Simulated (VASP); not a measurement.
# AgBr (F-43m): band edges, masses and strain, part 6 of 6

Aim: the gap of AgBr, the masses at its band edges and their response to strain. The start is a computed cell from the Materials Project.

VASP 6.6.1, plane waves and PAW; the level of theory is named at each step.

So far. Step 12 (Bands of the strained cell, strain hydrostatic 0.5 %): The run ends at a pressure of -4.00 GPa. Step 14 (Bands of the strained cell, strain along x -0.5 %): The run ends at a pressure of -3.51 GPa.

### 16. Bands of the strained cell, strain along x 0.5 %

Level of this step: LDA; plane waves and PAW (Ag, Br) (VASP).

The input, INCAR:

```
SYSTEM = AgBr
PREC = Accurate
ENCUT = 400
EDIFF = 1E-06
NELM = 100
ISMEAR = 0
SIGMA = 0.02
LREAL = .FALSE.
ALGO = Normal
GGA = CA
NBANDS = 21
LASPH = .TRUE.
LORBIT = 11
LWAVE = .FALSE.
LCHARG = .FALSE.
KPAR = 4
ISIF = 2
```

The input, POSCAR:

```
AgBr
1.0
    0.0000000000      3.1198960000      3.1198960000
    3.1354954800      0.0000000000      3.1198960000
    3.1354954800      3.1198960000      0.0000000000
Ag Br
1 1
Direct
    0.0000000000      0.0000000000      0.0000000000
    0.7500000000      0.7500000000      0.7500000000
```

The input, KPOINTS:

```
Automatic mesh
0
Gamma
8 8 8
0 0 0
```

The input, KPOINTS_OPT:

```
Line mode
16
Line-mode
Reciprocal
  0.00000000   0.00000000   0.00000000 GAMMA
 -0.50000000  -0.50000000   0.00000000 X

 -0.50000000  -0.50000000   0.00000000 X
 -0.74751863  -0.50000000  -0.24751863 Y

 -0.74751863  -0.50000000  -0.24751863 Y
 -0.74751863  -0.37375931  -0.37375931 S

 -0.74751863  -0.37375931  -0.37375931 S
  0.00000000   0.00000000   0.00000000 GAMMA

  0.00000000   0.00000000   0.00000000 GAMMA
  0.00000000   0.50000000   0.50000000 Z

  0.00000000   0.50000000   0.50000000 Z
 -0.25248137   0.37375931   0.37375931 S1

 -0.25248137   0.37375931   0.37375931 S1
 -0.50000000   0.00000000   0.00000000 N

 -0.50000000   0.00000000   0.00000000 N
 -0.50000000  -0.25000000   0.25000000 P

 -0.50000000  -0.25000000   0.25000000 P
 -0.25248137   0.24751863   0.50000000 Y1

 -0.25248137   0.24751863   0.50000000 Y1
  0.00000000   0.50000000   0.50000000 Z

 -0.50000000  -0.50000000   0.00000000 X
 -0.50000000  -0.25000000   0.25000000 P
```

The projector-augmented-wave data sets are Ag and Br (LDA family, release 64).

The run is started by

```sh
$ mpirun -np 4 vasp_std
```

The log of the run:

```text
[... set-up lines as in an earlier step ...]
 entering main loop
       N       E                     dE             d eps       ncg     rms          rms(c)
DAV:   1     0.849944480345E+02    0.84994E+02   -0.65975E+03  2574   0.588E+02
DAV:   2    -0.278499480244E+01   -0.87779E+02   -0.81309E+02  2828   0.159E+02
DAV:   3    -0.635672507742E+01   -0.35717E+01   -0.35474E+01  2956   0.318E+01
DAV:   4    -0.638243538355E+01   -0.25710E-01   -0.25707E-01  2796   0.293E+00
[...]
DAV:  10    -0.627250660005E+01   -0.53769E-05   -0.98692E-06  2919   0.348E-02    0.149E-02
DAV:  11    -0.627251008194E+01   -0.34819E-05   -0.46014E-06  2836   0.112E-02    0.407E-03
DAV:  12    -0.627250993691E+01    0.14503E-06   -0.18688E-07  1883   0.364E-03
   1 F= -.62725099E+01 E0= -.62725099E+01  d E =-.452152E-30
 Start KPOINTS_OPT (optional k-point list driver)
k-point batch [1-59\176]
       N       E                     dE             ncg
DAV:   1     0.238647990563E+04   -0.22800E+05     2606
DAV:   2    -0.266443288919E+04   -0.50509E+04     2904
DAV:   3    -0.286138840633E+04   -0.19696E+03     2951
DAV:   4    -0.286283111477E+04   -0.14427E+01     2866
DAV:   5    -0.286285011552E+04   -0.19001E-01     3015
DAV:   6    -0.286285052909E+04   -0.41356E-03     2886
DAV:   7    -0.286285053957E+04   -0.10487E-04     2990
DAV:   8    -0.286285053984E+04   -0.27121E-06     2105
[...]
k-point batch [119-176\176]
       N       E                     dE             ncg
DAV:   1     0.277580715310E+04   -0.29084E+05     2540
DAV:   2    -0.221377934538E+04   -0.49896E+04     2782
DAV:   3    -0.240445528623E+04   -0.19068E+03     2956
DAV:   4    -0.240585734613E+04   -0.14021E+01     2831
DAV:   5    -0.240587582762E+04   -0.18481E-01     2970
DAV:   6    -0.240587622707E+04   -0.39946E-03     2822
DAV:   7    -0.240587623719E+04   -0.10116E-04     2885
DAV:   8    -0.240587623746E+04   -0.26976E-06     2143
```

The job ended after 1.7 min (4 MPI ranks of AMD EPYC 7R43, shared host; peak memory 0.68 GiB; 6.6 min of CPU time).

From OUTCAR (step 16):

```text
  Total       -1.4467205     -1.4294410     -1.4294410     -0.0000000      0.0000000      0.0000000
  in kB      -37.9733406    -37.5197904    -37.5197904     -0.0000000      0.0000000      0.0000000
  external PRESSURE =     -37.6709738 kB  Pullay stress =       0.0000000 kB

 POSITION                                       TOTAL-FORCE (eV/Angst)
 -----------------------------------------------------------------------------------
      0.00000      0.00000      0.00000         0.000000      0.000000      0.000000
      4.70324      4.67984      4.67984        -0.000000     -0.000000     -0.000000
 -----------------------------------------------------------------------------------
    total drift:                               -0.000000     -0.000000     -0.000000

  FREE ENERGIE OF THE ION-ELECTRON SYSTEM (eV)
  ---------------------------------------------------
  free  energy   TOTEN  =        -6.2725099369 eV

  energy  without entropy=       -6.2725099369  energy(sigma->0) =       -6.27250994

[... 2 parts as in an earlier step ...]

[... 1 further part left out ...]
[key lines of the parts left out:]
E-fermi :   1.3271
```

The run ends at a pressure of -3.77 GPa.

### 17. Deformation of the gap

This step: gap under strain, LDA; plane waves and PAW (VASP 6.6.1).

The slopes are differences of the gaps above.

No new run; the numbers come from the runs before.

Linear strain along the axis, or along all three, without spin-orbit coupling; gaps are the least on mesh and path; a direction without two finished runs is left out; the two slopes differ by curvature, or where strain splits an edge or moves it to another point. Gap under strain:

```csv
strain,gap at -0.5 % (eV),gap unstrained (eV),gap at +0.5 % (eV),slope under compression (eV per unit strain),slope under tension (eV per unit strain)
hydrostatic,0.7961,0.8122,0.8287,3.22,3.3
along x,0.8018,0.8122,0.8152,2.08,0.6
```

### 18. Orbitals for bands with HSE06

This step: PBE; plane waves and PAW (Ag, Br) (VASP 6.6.1).

The hybrid starts from PBE orbitals, which saves many expensive cycles.

The input, INCAR:

```
SYSTEM = AgBr
PREC = Accurate
ENCUT = 400
EDIFF = 1E-05
NELM = 100
ISMEAR = 0
SIGMA = 0.02
LREAL = .FALSE.
ALGO = Normal
GGA = PE
NBANDS = 15
LASPH = .TRUE.
LORBIT = 11
LWAVE = .TRUE.
LCHARG = .FALSE.
KPAR = 4
```

The input, POSCAR:

```
AgBr
1.0
    0.0000000000      3.1198960000      3.1198960000
    3.1198960000      0.0000000000      3.1198960000
    3.1198960000      3.1198960000      0.0000000000
Ag Br
1 1
Direct
    0.0000000000      0.0000000000      0.0000000000
    0.7500000000      0.7500000000      0.7500000000
```

The input, KPOINTS:

```
Automatic mesh
0
Gamma
4 4 4
0 0 0
```

The run is started by

```sh
$ mpirun -np 4 vasp_std
```

The log of the run:

```text
[banner, memory and clock lines left out]
running    4 mpi-ranks, on    1 nodes
 distrk:  each k-point on    1 cores,    4 groups
 distr:  one band on    1 cores,    1 groups

 POSCAR found type information on POSCAR AgBr
 POSCAR found :  2 types and       2 ions
|                                                                             |
|               ----> ADVICE to this user running VASP <----                  |
|                                                                             |
|     You enforced a specific xc type in the INCAR file but a different       |
|     [... a line on the potential file left out ...]
|     I HOPE YOU KNOW WHAT YOU ARE DOING!                                     |
|                                                                             |

 LDA part: xc-table for (Slater+PW92), standard interpolation
 POSCAR, INCAR and KPOINTS ok, starting setup
 FFT: planning ... GRIDC
 FFT: planning ... GRID_SOFT
 FFT: planning ... GRID
 WAVECAR not read
 entering main loop
       N       E                     dE             d eps       ncg     rms          rms(c)
DAV:   1     0.752058112245E+02    0.75206E+02   -0.71756E+03   264   0.831E+02
DAV:   2    -0.227730735016E+01   -0.77483E+02   -0.73976E+02   282   0.188E+02
DAV:   3    -0.511413450088E+01   -0.28368E+01   -0.28303E+01   303   0.368E+01
DAV:   4    -0.513366975426E+01   -0.19535E-01   -0.19534E-01   282   0.334E+00
DAV:   5    -0.513392736884E+01   -0.25761E-03   -0.25761E-03   345   0.369E-01    0.556E+00
DAV:   6    -0.505369990848E+01    0.80227E-01   -0.87191E-02   286   0.409E+00    0.368E+00
DAV:   7    -0.504741538480E+01    0.62845E-02   -0.75219E-02   282   0.186E+00    0.964E-01
DAV:   8    -0.504683968995E+01    0.57569E-03   -0.41357E-03   261   0.700E-01    0.228E-01
DAV:   9    -0.504702118263E+01   -0.18149E-03   -0.11085E-03   282   0.281E-01    0.322E-02
DAV:  10    -0.504708205795E+01   -0.60875E-04   -0.42139E-05   282   0.650E-02    0.218E-02
DAV:  11    -0.504711562018E+01   -0.33562E-04   -0.41568E-05   246   0.437E-02    0.725E-03
DAV:  12    -0.504711635117E+01   -0.73099E-06   -0.84486E-07   239   0.107E-02
   1 F= -.50471164E+01 E0= -.50471164E+01  d E =-.855716E-31
 writing wavefunctions
```

Run time: 9.2 s. Hardware: 4 MPI ranks; peak memory 0.51 GiB; 31 s of CPU time.

OUTCAR, selected parts (step 18):

```text
   k-points           NKPTS =      8   k-points in BZ     NKDIM =      8   number of bands    NBANDS=     15

   NELECT =      18.0000    total number of electrons

 E-fermi :   1.7054

 k-point     1 :       0.0000    0.0000    0.0000
  band No.  band energies     occupation
    ...
      5      -0.8677      2.00000
      6      -0.8677      2.00000
      7       1.5454      2.00000
      8       1.5454      2.00000
      9       1.5454      2.00000
     10       2.6405      0.00000
     11       8.7897      0.00000
     12       8.7897      0.00000
     13       8.7897      0.00000
     14      12.7372      0.00000
    ...

  Total        0.3434458      0.3434458      0.3434458     -0.0000000      0.0000000      0.0000000
  in kB        9.0597953      9.0597953      9.0597953     -0.0000000      0.0000000      0.0000000
  external PRESSURE =       9.0597953 kB  Pullay stress =       0.0000000 kB

  FREE ENERGIE OF THE ION-ELECTRON SYSTEM (eV)
  ---------------------------------------------------
  free  energy   TOTEN  =        -5.0471163512 eV

  energy  without entropy=       -5.0471163512  energy(sigma->0) =       -5.04711635

[... 7 parts as in an earlier step ...]

[... 10 further parts left out ...]
```

The PAW data sets were made with LDA, a small mismatch for this functional.

A gap read on the k-mesh alone can miss the band edges.

Numbers from this step:

```
bands                          : 15
irreducible k-points           : 8
symmetry operations            : 24
free energy (TOTEN)            : -5.047 eV
Fermi energy                   : 1.705 eV
pressure                       : 0.9060 GPa
gap on the k-mesh              : 1.095 eV
least direct gap on the k-mesh : 1.095 eV
```

At this level the gap is 1.10 eV on the k-mesh of the self-consistent run, which can miss the band edges.

### 19. Bands with HSE06

This step: HSE06; plane waves and PAW (Ag, Br) (VASP 6.6.1).

A quarter of screened exact exchange corrects much of the semilocal gap error; its cost forces a coarser mesh.

The input, INCAR:

```
SYSTEM = AgBr
PREC = Accurate
ENCUT = 400
EDIFF = 1E-06
NELM = 100
ISMEAR = 0
SIGMA = 0.02
LREAL = .FALSE.
ALGO = Normal
LHFCALC = .TRUE.
AEXX = 0.25
GGA = PE
HFSCREEN = 0.2
LASPH = .TRUE.
NBANDS = 15
PRECFOCK = Fast
LORBIT = 11
LWAVE = .FALSE.
LCHARG = .FALSE.
KPAR = 4
ISIF = 2
```

POSCAR is that of step 18.

KPOINTS is that of step 18.

The input, KPOINTS_OPT:

```
Line mode
8
Line-mode
Reciprocal
  0.00000000   0.00000000   0.00000000 GAMMA
  0.50000000   0.00000000   0.50000000 X

  0.50000000   0.00000000   0.50000000 X
  0.50000000   0.25000000   0.75000000 W

  0.50000000   0.25000000   0.75000000 W
  0.37500000   0.37500000   0.75000000 K

  0.37500000   0.37500000   0.75000000 K
  0.00000000   0.00000000   0.00000000 GAMMA

  0.00000000   0.00000000   0.00000000 GAMMA
  0.50000000   0.50000000   0.50000000 L

  0.50000000   0.50000000   0.50000000 L
  0.62500000   0.25000000   0.62500000 U

  0.62500000   0.25000000   0.62500000 U
  0.50000000   0.25000000   0.75000000 W

  0.50000000   0.25000000   0.75000000 W
  0.50000000   0.50000000   0.50000000 L

  0.50000000   0.50000000   0.50000000 L
  0.37500000   0.37500000   0.75000000 K

  0.62500000   0.25000000   0.62500000 U
  0.50000000   0.00000000   0.50000000 X
```

The WAVECAR or CHGCAR of an earlier step is read.

The run is started by

```sh
$ mpirun -np 4 vasp_std
```

The log of the run:

```text
[banner, memory and clock lines left out]
running    4 mpi-ranks, on    1 nodes
 distrk:  each k-point on    1 cores,    4 groups
 distr:  one band on    1 cores,    1 groups

 POSCAR found type information on POSCAR AgBr
 POSCAR found :  2 types and       2 ions
 [... a notice as in an earlier step ...]

 LDA part: xc-table for (Slater+PW92), standard interpolation
 found WAVECAR, reading the header
 POSCAR, INCAR and KPOINTS ok, starting setup
 FFT: planning ... GRIDC
 FFT: planning ... GRID_SOFT
 FFT: planning ... GRID
 reading WAVECAR
 the WAVECAR file was read successfully
 initial charge from wavefunction
 entering main loop
       N       E                     dE             d eps       ncg     rms          rms(c)
DAV:   1    -0.620276025362E+01   -0.62028E+01   -0.30820E-01   240   0.749E+00    0.117E+00
DAV:   2    -0.619980055723E+01    0.29597E-02   -0.64409E-02   261   0.316E+00    0.683E-01
DAV:   3    -0.619885941651E+01    0.94114E-03   -0.78734E-03   268   0.101E+00    0.468E-01
DAV:   4    -0.619881843668E+01    0.40980E-04   -0.44492E-04   275   0.169E-01    0.285E-01
DAV:   5    -0.619877910416E+01    0.39333E-04   -0.58071E-05   261   0.766E-02    0.169E-01
DAV:   6    -0.619877405361E+01    0.50505E-05   -0.20916E-05   261   0.333E-02    0.103E-01
DAV:   7    -0.619877354624E+01    0.50737E-06   -0.24320E-06   254   0.117E-02
   1 F= -.61987735E+01 E0= -.61987735E+01  d E =-.777605E-29
 Start KPOINTS_OPT (optional k-point list driver)
k-point batch [1-8\80]
       N       E                     dE             ncg
DAV:   1     0.401002647016E+03   -0.16222E+04      256
DAV:   2    -0.456616045488E+03   -0.85762E+03      275
DAV:   3    -0.498417956044E+03   -0.41802E+02      296
DAV:   4    -0.498937056074E+03   -0.51910E+00      310
DAV:   5    -0.498940274504E+03   -0.32184E-02      310
DAV:   6    -0.498940304498E+03   -0.29994E-04      296
DAV:   7    -0.498940304949E+03   -0.45105E-06      241
[...]
k-point batch [73-80\80]
       N       E                     dE             ncg
DAV:   1     0.355522733810E+03   -0.38072E+04      248
DAV:   2    -0.487717460049E+03   -0.84324E+03      282
DAV:   3    -0.528871257916E+03   -0.41154E+02      282
DAV:   4    -0.529356910593E+03   -0.48565E+00      338
DAV:   5    -0.529360542109E+03   -0.36315E-02      296
DAV:   6    -0.529360576605E+03   -0.34496E-04      296
DAV:   7    -0.529360577116E+03   -0.51089E-06      248
```

It took 14 min on 4 MPI ranks; peak memory 0.95 GiB.

Parts of OUTCAR (step 19):

```text
   k-points           NKPTS =      8   k-points in BZ     NKDIM =     64   number of bands    NBANDS=     15

   NELECT =      18.0000    total number of electrons

  exchange ACFDT corr.  =         0.00000000  see jH, gK, PRB 81, 115126

 E-fermi :   0.7695

 k-point     1 :       0.0000    0.0000    0.0000
  band No.  band energies     occupation
    ...
      5      -2.3072      2.00000
      6      -2.3072      2.00000
      7       0.6152      2.00000
      8       0.6152      2.00000
      9       0.6152      2.00000
     10       3.0536      0.00000
     11       9.3239      0.00000
     12       9.3239      0.00000
     13       9.3239      0.00000
     14      13.3810      0.00000
    ...

  Total        0.2365365      0.2365365      0.2365365      0.0000000      0.0000000      0.0000000
  in kB        6.2396238      6.2396238      6.2396238      0.0000000      0.0000000      0.0000000
  external PRESSURE =       6.2396238 kB  Pullay stress =       0.0000000 kB

 POSITION                                       TOTAL-FORCE (eV/Angst)
 -----------------------------------------------------------------------------------
      0.00000      0.00000      0.00000         0.000000      0.000000      0.000000
      4.67984      4.67984      4.67984        -0.000000     -0.000000     -0.000000
 -----------------------------------------------------------------------------------
    total drift:                               -0.000132     -0.000238     -0.000083

  FREE ENERGIE OF THE ION-ELECTRON SYSTEM (eV)
  ---------------------------------------------------
  free  energy   TOTEN  =        -6.1987735462 eV

  energy  without entropy=       -6.1987735462  energy(sigma->0) =       -6.19877355

[... 7 parts as in an earlier step ...]

[... 9 further parts left out ...]
```

The k-mesh is coarse for exact exchange; levels may shift by about 0.1 eV on a finer one.

This step gave:

| Item | Value |
| --- | --- |
| SCF cycles | 7 |
| free energy (TOTEN) | -6.199 eV |
| Fermi energy | 0.7695 eV |
| pressure | 0.6240 GPa |
| least gap on mesh and path | 2.438 eV |
| least direct gap on mesh and path | 2.438 eV |

Electronic bands along the path, in eV, zero at the valence-band top; v1 is the highest filled band, c1 the lowest empty one:

```csv
point,v4,v3,v2,v1,c1,c2,c3,c4
Γ,-2.92,0.00,0.00,0.00,2.44,8.71,8.71,8.71
0.43 of the way,-2.88,-1.01,-0.62,-0.62,4.13,7.32,9.58,9.58
X,-2.81,-2.28,-1.65,-1.65,5.57,6.39,9.93,11.95
0.43 of the way,-2.78,-2.46,-1.77,-1.52,5.98,6.57,9.76,10.57
W,-2.63,-2.61,-1.99,-1.39,6.88,7.10,8.66,9.44
0.43 of the way,-2.70,-2.64,-1.88,-1.36,6.62,6.96,9.01,9.72
K,-2.85,-2.67,-1.75,-1.30,6.19,6.92,9.47,10.64
0.57 of the way,-2.89,-1.37,-0.74,-0.26,4.21,7.81,8.78,9.25
Γ,-2.92,0.00,0.00,0.00,2.44,8.71,8.71,8.71
0.57 of the way,-2.92,-1.75,-0.39,-0.39,4.17,7.84,9.15,9.15
L,-2.88,-2.79,-0.66,-0.66,4.72,8.31,9.08,9.08
0.43 of the way,-2.89,-2.73,-1.10,-0.83,5.39,7.80,8.84,9.49
U,-2.85,-2.67,-1.75,-1.30,6.19,6.92,9.47,10.64
0.43 of the way,-2.73,-2.66,-1.83,-1.34,6.45,6.94,9.20,9.89
W,-2.63,-2.61,-1.99,-1.39,6.88,7.10,8.66,9.44
0.57 of the way,-2.87,-2.72,-1.21,-0.90,5.58,7.71,8.67,9.71
L,-2.88,-2.79,-0.66,-0.66,4.72,8.31,9.08,9.08
0.43 of the way,-2.89,-2.73,-1.10,-0.83,5.39,7.80,8.84,9.49
K,-2.85,-2.67,-1.75,-1.30,6.19,6.92,9.47,10.64
jump to U,-2.85,-2.67,-1.75,-1.30,6.19,6.92,9.47,10.64
0.57 of the way,-2.81,-2.41,-1.69,-1.58,5.76,6.49,9.84,11.50
X,-2.81,-2.28,-1.65,-1.65,5.57,6.39,9.93,11.95
```

Of the projections kept (Ag, Br), the largest for each band there; the rest of the weight can lie on other orbitals:

```csv
point,v4,v3,v2,v1,c1,c2,c3,c4
Γ,Ag 1.00,Br 0.51,Br 0.51,Br 0.51,Ag 0.72,Ag 0.68,Ag 0.68,Ag 0.68
X,Ag 1.00,Ag 0.83,Ag 0.58,Ag 0.58,Ag 0.71,Ag 0.72,Br 0.74,Ag 0.56
W,Ag 0.99,Ag 0.90,Ag 0.54,Ag 0.68,Ag 0.63,Br 0.52,Ag 0.68,Br 0.72
K,Ag 0.89,Ag 0.98,Ag 0.69,Ag 0.56,Ag 0.72,Ag 0.57,Br 0.70,Ag 0.51
Γ,Ag 1.00,Br 0.51,Br 0.51,Br 0.51,Ag 0.72,Ag 0.68,Ag 0.68,Ag 0.68
L,Ag 1.00,Ag 0.99,Ag 0.51,Ag 0.51,Ag 0.75,Br 0.71,Ag 0.64,Ag 0.64
```

At this level the gap is 2.44 eV.

### 20. What came out

```json
{
 "gap, LDA": "0.812 eV",
 "gap with spin-orbit coupling": "0.741 eV",
 "gap, HSE06 without spin-orbit coupling": "2.44 eV",
 "electron masses, over the table's valid entries, with spin-orbit coupling": "0.16 to 0.16 electron masses",
 "hole masses, over the table's valid entries, with spin-orbit coupling": "1.0 to 1.1 electron masses",
 "mean electronic dielectric constant (mesh untested; at a direct gap this small it can come out too large)": "5.01"
}
```

**Reading.** In this F-43m structure the LDA gap is 0.81 eV and direct. Spin-orbit coupling changes the gap by -71 meV on the same mesh. HSE06, on a coarser mesh, gives 2.44 eV, 1.63 eV more. The masses of the two step lengths differ by up to 16 %; the spread may come from bands that bend away from a parabola or from noise in the tiny energy differences of the short step. The strain series leaves spin-orbit coupling out, which changes how the degenerate or nearly degenerate top splits under uniaxial strain, so those slopes would differ with it. Stretching all axes by 0.5 % moves the gap by +16 meV. Where a small direct gap sets a mass, a semilocal functional that makes the gap too small makes the mass too light; phonons, excitons and temperature are left out.

[Lines on the potential files, build, host, timing and source positions are cut from VASP's logs without a mark.]

[Logs are printed without paths, hosts, clocks, repeated set-up lines and the standing remarks that a program may print on its own settings, such as how far it seeks lower states.]

[Hosts, paths, dates, database ids (printed as entryN), source tags and the programs' standing remarks are cut or masked in the printed files.]

[In band tables of VASP the shares of atoms and orbitals are scaled to a sum of 1 inside the atoms' spheres.]

[Gaps and slopes under strain along one axis are those of the sampled path and mesh points; where strain splits equal valleys, another of them can be the edge.]
